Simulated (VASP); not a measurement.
# Co3SiSb2: accuracy against cost in the PAW data sets and plane-wave cutoff, part 4 of 4

A convergence test on Co3SiSb2: the PAW data sets and plane-wave cutoff. The atoms are off their equilibrium sites, so that forces can be compared too. The series runs use LDA, on a cell relaxed with PBE. The cell is invented: it takes the structure of a Materials Project entry for Y2Co3Si (space group 166 there), with some of its atoms replaced by other elements, volume scaled by an estimate. It may not be a known or stable phase. Left out of this account: 1 further run (self-consistent run: it ended just at its time limit, and its output was not read).

VASP 6.6.1, plane waves and PAW; the level of theory is named at each step.

Still holding for the runs below: The k-mesh is coarse for a metal.

So far. Step 11 (Plane-wave cutoff: ENCUT = 270): Against the run before the energy moves by -13.03 meV an atom and the pressure by +5.19 GPa, after 18 cycles in 73 s.

## 12. Plane-wave cutoff: ENCUT = 310

Level of this step: LDA, spin-polarised from a ferromagnetic start; plane waves and PAW (Sb, Co, Si); invented cell (VASP).

INCAR reads:

```
SYSTEM = Co3SiSb2
PREC = Accurate
ENCUT = 310
EDIFF = 1E-06
NELM = 100
ISMEAR = -1
SIGMA = 0.05
LREAL = .FALSE.
ALGO = Normal
GGA = CA
ISPIN = 2
MAGMOM = 0 0 2 2 2 0
LMAXMIX = 4
LORBIT = 11
LWAVE = .FALSE.
LCHARG = .FALSE.
KPAR = 2
ISIF = 2
```

POSCAR reads:

```
Co3SiSb2
1.0
    2.6191308504      1.5121557737      3.7194397073
   -2.6191308504      1.5121557737      3.7194397073
    0.0000000000     -3.0243115473      3.7194397073
Sb Co Si
2 3 1
Direct
    0.6467680000      0.6228300000      0.6372960000
    0.3711970000      0.3501030000      0.3809980000
   -0.0061760000      0.4981570000      0.0010910000
    0.5098430000      0.0042610000     -0.0073930000
    0.0071560000     -0.0030960000      0.4947410000
    0.0069740000     -0.0030540000     -0.0017450000
```

KPOINTS reads:

```
Automatic mesh
0
Gamma
5 5 5
0 0 0
```

The projector-augmented-wave data sets are Sb, Co and Si (PBE family, release 64).

Run with:

```
> mpirun -np 2 vasp_std
```

Log:

```text
[... set-up lines as in an earlier step ...]
 entering main loop
       N       E                     dE             d eps       ncg     rms          rms(c)
DAV:   1     0.197646185033E+03    0.19765E+03   -0.11972E+04  6804   0.103E+03
DAV:   2    -0.286182949946E+02   -0.22626E+03   -0.21941E+03  6819   0.285E+02
DAV:   3    -0.419001297363E+02   -0.13282E+02   -0.12582E+02  8332   0.776E+01
DAV:   4    -0.424364522139E+02   -0.53632E+00   -0.52943E+00  8357   0.150E+01
[...]
DAV:  16    -0.395908083637E+02    0.71276E-06   -0.35846E-05 10051   0.628E-02    0.324E-02
DAV:  17    -0.395908125904E+02   -0.42267E-05   -0.19901E-05  9023   0.469E-02    0.108E-02
DAV:  18    -0.395908134214E+02   -0.83103E-06   -0.35376E-06  4548   0.197E-02
   1 F= -.39590813E+02 E0= -.39568252E+02  d E =-.451219E-01  mag=     0.0010
```

Wall time 81 s (2 MPI ranks of Intel Xeon 6975P-C (Granite Rapids), shared host); peak memory 0.44 GiB.

From OUTCAR (step 12):

```text
  Total       -4.0353064     -4.4929371     -5.2394831     -0.0179212      0.4266214      0.1440082
  in kB      -73.1483609    -81.4438739    -94.9765787     -0.3248586      7.7334045      2.6104487
  external PRESSURE =     -83.1896045 kB  Pullay stress =       0.0000000 kB

 POSITION                                       TOTAL-FORCE (eV/Angst)
 -----------------------------------------------------------------------------------
      0.06270     -0.00755      7.09258        -0.096169     -0.119647     -0.038108
      0.05525     -0.06154      4.09993        -0.004099      0.256504     -0.030604
      1.29822      2.25281      5.55339         0.047414     -0.092108      0.156735
      1.32419     -2.22455      5.60412        -0.215056      0.101059     -0.043225
     -2.59228      0.02204      5.57470         0.129286     -0.055747      0.001744
     -2.59287     -1.50095      7.44697         0.138624     -0.090062     -0.046542
 -----------------------------------------------------------------------------------
    total drift:                                0.000184      0.000140     -0.000397

  FREE ENERGIE OF THE ION-ELECTRON SYSTEM (eV)
  ---------------------------------------------------
  free  energy   TOTEN  =       -39.5908134214 eV

  energy  without entropy=      -39.5456915116  energy(sigma->0) =      -39.56825247

[... 2 parts as in an earlier step ...]

[... 2 further parts left out ...]
[key lines of the parts left out:]
E-fermi :  10.8318
```

Against the run before the energy moves by -3.70 meV an atom and the pressure by +1.00 GPa, after 18 cycles in 81 s.

## 13. Plane-wave cutoff: ENCUT = 350

Edit INCAR of step 12 so:

```diff
@@ -2,3 +2,3 @@
 PREC = Accurate
-ENCUT = 310
+ENCUT = 350
 EDIFF = 1E-06
```

POSCAR is that of step 12.

KPOINTS is that of step 12.

Run with:

```
> mpirun -np 2 vasp_std
```

Log:

```text
[... set-up lines as in an earlier step ...]
 entering main loop
       N       E                     dE             d eps       ncg     rms          rms(c)
DAV:   1     0.211868131004E+03    0.21187E+03   -0.12883E+04  6804   0.114E+03
DAV:   2    -0.277356775196E+02   -0.23960E+03   -0.23252E+03  6816   0.299E+02
DAV:   3    -0.418643531126E+02   -0.14129E+02   -0.13389E+02  8232   0.833E+01
DAV:   4    -0.424434846475E+02   -0.57913E+00   -0.57184E+00  8494   0.161E+01
[...]
DAV:  16    -0.395847171369E+02    0.15375E-05   -0.35720E-05 10188   0.645E-02    0.320E-02
DAV:  17    -0.395847210580E+02   -0.39211E-05   -0.19992E-05  9066   0.483E-02    0.107E-02
DAV:  18    -0.395847218345E+02   -0.77650E-06   -0.34996E-06  4527   0.202E-02
   1 F= -.39584722E+02 E0= -.39562167E+02  d E =-.451106E-01  mag=     0.0010
```

It took 2 min on 2 MPI ranks; peak memory 0.48 GiB.

Parts of OUTCAR (step 13):

```text
  Total       -4.1287659     -4.5867678     -5.3477219     -0.0178754      0.4266115      0.1439064
  in kB      -74.8425098    -83.1447505    -96.9386337     -0.3240291      7.7332246      2.6086047
  external PRESSURE =     -84.9752980 kB  Pullay stress =       0.0000000 kB

 POSITION                                       TOTAL-FORCE (eV/Angst)
 -----------------------------------------------------------------------------------
      0.06270     -0.00755      7.09258        -0.095904     -0.119617     -0.035678
      0.05525     -0.06154      4.09993        -0.003814      0.256102     -0.032903
      1.29822      2.25281      5.55339         0.047505     -0.091826      0.156789
      1.32419     -2.22455      5.60412        -0.214990      0.101045     -0.043447
     -2.59228      0.02204      5.57470         0.128787     -0.055914      0.001892
     -2.59287     -1.50095      7.44697         0.138416     -0.089791     -0.046653
 -----------------------------------------------------------------------------------
    total drift:                                0.000171     -0.000033     -0.000339

  FREE ENERGIE OF THE ION-ELECTRON SYSTEM (eV)
  ---------------------------------------------------
  free  energy   TOTEN  =       -39.5847218345 eV

  energy  without entropy=      -39.5396112647  energy(sigma->0) =      -39.56216655

[... 2 parts as in an earlier step ...]

[... 2 further parts left out ...]
[key lines of the parts left out:]
E-fermi :  10.8294
```

Against the run before the energy moves by +1.01 meV an atom and the pressure by -0.18 GPa, after 18 cycles in 2 min.

## 14. Plane-wave cutoff: ENCUT = 430

Edit INCAR of step 13 so:

```diff
@@ -2,3 +2,3 @@
 PREC = Accurate
-ENCUT = 350
+ENCUT = 430
 EDIFF = 1E-06
```

POSCAR is that of step 13.

KPOINTS is that of step 13.

Run with:

```
> mpirun -np 2 vasp_std
```

Log:

```text
[... set-up lines as in an earlier step ...]
 entering main loop
       N       E                     dE             d eps       ncg     rms          rms(c)
DAV:   1     0.235327874936E+03    0.23533E+03   -0.14753E+04  6804   0.134E+03
DAV:   2    -0.257072149634E+02   -0.26104E+03   -0.25351E+03  6813   0.320E+02
DAV:   3    -0.417266261254E+02   -0.16019E+02   -0.15124E+02  8187   0.927E+01
DAV:   4    -0.424371521446E+02   -0.71053E+00   -0.70079E+00  8574   0.179E+01
[...]
DAV:  16    -0.395684580777E+02    0.13344E-05   -0.35909E-05 10245   0.655E-02    0.317E-02
DAV:  17    -0.395684621244E+02   -0.40467E-05   -0.19720E-05  8993   0.485E-02    0.105E-02
DAV:  18    -0.395684628615E+02   -0.73710E-06   -0.33354E-06  4537   0.197E-02
   1 F= -.39568463E+02 E0= -.39545919E+02  d E =-.450882E-01  mag=     0.0010
```

Elapsed: 1.7 min, on 2 MPI ranks; peak memory 0.57 GiB; 3.3 min of CPU time.

Parts of OUTCAR (step 14):

```text
  Total       -4.0621556     -4.5205680     -5.2943406     -0.0178634      0.4263895      0.1438592
  in kB      -73.6350576    -81.9447419    -95.9709860     -0.3238117      7.7292012      2.6077486
  external PRESSURE =     -83.8502618 kB  Pullay stress =       0.0000000 kB

 POSITION                                       TOTAL-FORCE (eV/Angst)
 -----------------------------------------------------------------------------------
      0.06270     -0.00755      7.09258        -0.095937     -0.119517     -0.033317
      0.05525     -0.06154      4.09993        -0.003754      0.255844     -0.034973
      1.29822      2.25281      5.55339         0.047870     -0.090995      0.156454
      1.32419     -2.22455      5.60412        -0.215259      0.100100     -0.043486
     -2.59228      0.02204      5.57470         0.129034     -0.056149      0.002061
     -2.59287     -1.50095      7.44697         0.138045     -0.089284     -0.046738
 -----------------------------------------------------------------------------------
    total drift:                                0.000129     -0.000031     -0.000099

  FREE ENERGIE OF THE ION-ELECTRON SYSTEM (eV)
  ---------------------------------------------------
  free  energy   TOTEN  =       -39.5684628615 eV

  energy  without entropy=      -39.5233747006  energy(sigma->0) =      -39.54591878

[... 2 parts as in an earlier step ...]

[... 2 further parts left out ...]
[key lines of the parts left out:]
E-fermi :  10.8261
```

Against the run before the energy moves by +2.71 meV an atom and the pressure by +0.11 GPa, after 18 cycles in 1.7 min.

## 15. Plane-wave cutoff: ENCUT = 540

Edit INCAR of step 14 so:

```diff
@@ -2,3 +2,3 @@
 PREC = Accurate
-ENCUT = 430
+ENCUT = 540
 EDIFF = 1E-06
```

POSCAR is that of step 14.

KPOINTS is that of step 14.

Run with:

```
> mpirun -np 2 vasp_std
```

Log:

```text
[... set-up lines as in an earlier step ...]
 entering main loop
       N       E                     dE             d eps       ncg     rms          rms(c)
DAV:   1     0.261633044502E+03    0.26163E+03   -0.17149E+04  6804   0.160E+03
DAV:   2    -0.236063376346E+02   -0.28524E+03   -0.27758E+03  6810   0.346E+02
DAV:   3    -0.415936060802E+02   -0.17987E+02   -0.16919E+02  8015   0.102E+02
DAV:   4    -0.424291962405E+02   -0.83559E+00   -0.82127E+00  8624   0.197E+01
[...]
DAV:  16    -0.395661725604E+02    0.11911E-05   -0.35479E-05 10210   0.646E-02    0.318E-02
DAV:  17    -0.395661764360E+02   -0.38756E-05   -0.19862E-05  9025   0.486E-02    0.104E-02
DAV:  18    -0.395661770899E+02   -0.65390E-06   -0.31585E-06  4541   0.190E-02
   1 F= -.39566177E+02 E0= -.39543633E+02  d E =-.450878E-01  mag=     0.0010
```

Elapsed: 2.9 min, on 2 MPI ranks; peak memory 0.73 GiB; 5.8 min of CPU time.

Parts of OUTCAR (step 15):

```text
  Total       -4.0280386     -4.4866927     -5.2639201     -0.0178516      0.4260828      0.1438400
  in kB      -73.0166165    -81.3306797    -95.4195513     -0.3235973      7.7236412      2.6074013
  external PRESSURE =     -83.2556158 kB  Pullay stress =       0.0000000 kB

 POSITION                                       TOTAL-FORCE (eV/Angst)
 -----------------------------------------------------------------------------------
      0.06270     -0.00755      7.09258        -0.095877     -0.119456     -0.032996
      0.05525     -0.06154      4.09993        -0.003760      0.255728     -0.035261
      1.29822      2.25281      5.55339         0.047922     -0.090864      0.156504
      1.32419     -2.22455      5.60412        -0.215182      0.099962     -0.043554
     -2.59228      0.02204      5.57470         0.128929     -0.056197      0.002006
     -2.59287     -1.50095      7.44697         0.137968     -0.089174     -0.046699
 -----------------------------------------------------------------------------------
    total drift:                               -0.000067     -0.000166     -0.000074

  FREE ENERGIE OF THE ION-ELECTRON SYSTEM (eV)
  ---------------------------------------------------
  free  energy   TOTEN  =       -39.5661770899 eV

  energy  without entropy=      -39.5210892591  energy(sigma->0) =      -39.54363317

 magnetization (x)
# of ion       s       p       d       tot
------------------------------------------
    1        0.000  -0.000  -0.000  -0.000
    2        0.000  -0.000  -0.000   0.000
    3        0.000   0.000   0.002   0.002
    4        0.000   0.000   0.001   0.001
    5       -0.000  -0.000  -0.000  -0.000
    6       -0.000  -0.000   0.000  -0.000
--------------------------------------------------
tot          0.000  -0.000   0.002   0.002

[... 1 part as in an earlier step ...]

[... 2 further parts left out ...]
[key lines of the parts left out:]
E-fermi :  10.8258
```

Against the run before the energy moves by +0.38 meV an atom and the pressure by +0.06 GPa, after 18 cycles in 2.9 min.

## 16. The plane-wave cutoff series as a table

This step: convergence of LDA results with the cutoff; plane waves and PAW; invented cell (VASP 6.6.1).

No new run; the numbers come from the runs before.

Differences are taken from the run with ENCUT = 540. Results of the series, by row:

| setting | status | energy less the reference (meV/atom) | pressure (GPa) | largest force difference (meV/Å) | moment (μB) | SCF cycles | wall time (s) |
| --- | --- | --- | --- | --- | --- | --- | --- |
| ENCUT = 160 | converged | 1278 | -170.5 | 217.3 | -0.001006 | 17 | 28 |
| ENCUT = 200 | converged | 167.7 | -46.1 | 117.1 | 0.001107 | 19 | 37 |
| ENCUT = 240 | converged | 12.63 | -14.51 | 5.456 | 0.001119 | 19 | 32 |
| ENCUT = 270 | converged | -0.401 | -9.322 | 7.959 | 0.002438 | 18 | 73 |
| ENCUT = 310 | converged | -4.103 | -8.319 | 5.112 | 0.002352 | 18 | 81 |
| ENCUT = 350 | converged | -3.089 | -8.498 | 2.682 | 0.002385 | 18 | 123 |
| ENCUT = 430 | converged | -0.3809 | -8.385 | 0.321 | 0.002392 | 18 | 103 |
| ENCUT = 540 | converged | 0 | -8.326 | 0 | 0.002361 | 18 | 175.1 |

## 17. Summary of results

| Quantity | Value |
| --- | --- |
| spread of the pressure over the PAW data sets | 0.929 GPa |
| plane-wave cutoff from which the energy stays within 10 meV/atom of the reference | ENCUT = 270 |
| plane-wave cutoff from which the energy stays within 1 meV/atom of the reference | ENCUT = 430 |
| plane-wave cutoff from which the pressure stays within 0.2 GPa of the reference | ENCUT = 310 |
| spread of the pressure over the plane-wave cutoff | 162 GPa |
| spread of the energy over the plane-wave cutoff | 1282 meV/atom |

What this shows: The choice of data set moves the pressure between -9.41 GPa (semicore 64: Sb Co_sv Si) and -8.48 GPa (minimal 64: Sb Co Si); the cutoffs differ too (400 and 510 eV). From ENCUT = 430 on, the energy stays within 1 meV an atom of the reference, at 59 % of its time. The pressure holds within 0.2 GPa from ENCUT = 310 on. These cutoffs are 0.6 to 2 times the default of the data sets, about 270 eV; at the default the run is off by -0.4 meV an atom, -1.00 GPa, 8.0 meV/Å in forces, and at 1.3 times by -3.1 meV an atom, -0.17 GPa, 2.7 meV/Å in forces. Energy differences between like cells converge faster than these totals. Differences are taken from the run with ENCUT = 540, which is itself not the exact limit. Data sets differ in their zero of energy, so energies are not compared. gw 64: Sb_d_GW Co_sv_GW Si_GW did not converge. The runs at ENCUT = 160; ENCUT = 200; ENCUT = 240 are over 30 meV an atom or 2 GPa off and describe the material poorly.

[Lines on the potential files, build, host, timing and source positions are cut from VASP's logs without a mark.]

[Logs are printed without paths, hosts, clocks, repeated set-up lines and the standing remarks that a program may print on its own settings, such as how far it seeks lower states.]

[Hosts, paths, dates, database ids (printed as entryN), source tags and the programs' standing remarks are cut or masked in the printed files.]

[A measured line is paired with the nearest computed mode of its activity, which favours agreement.]

[In band tables of VASP the shares of atoms and orbitals are scaled to a sum of 1 inside the atoms' spheres.]
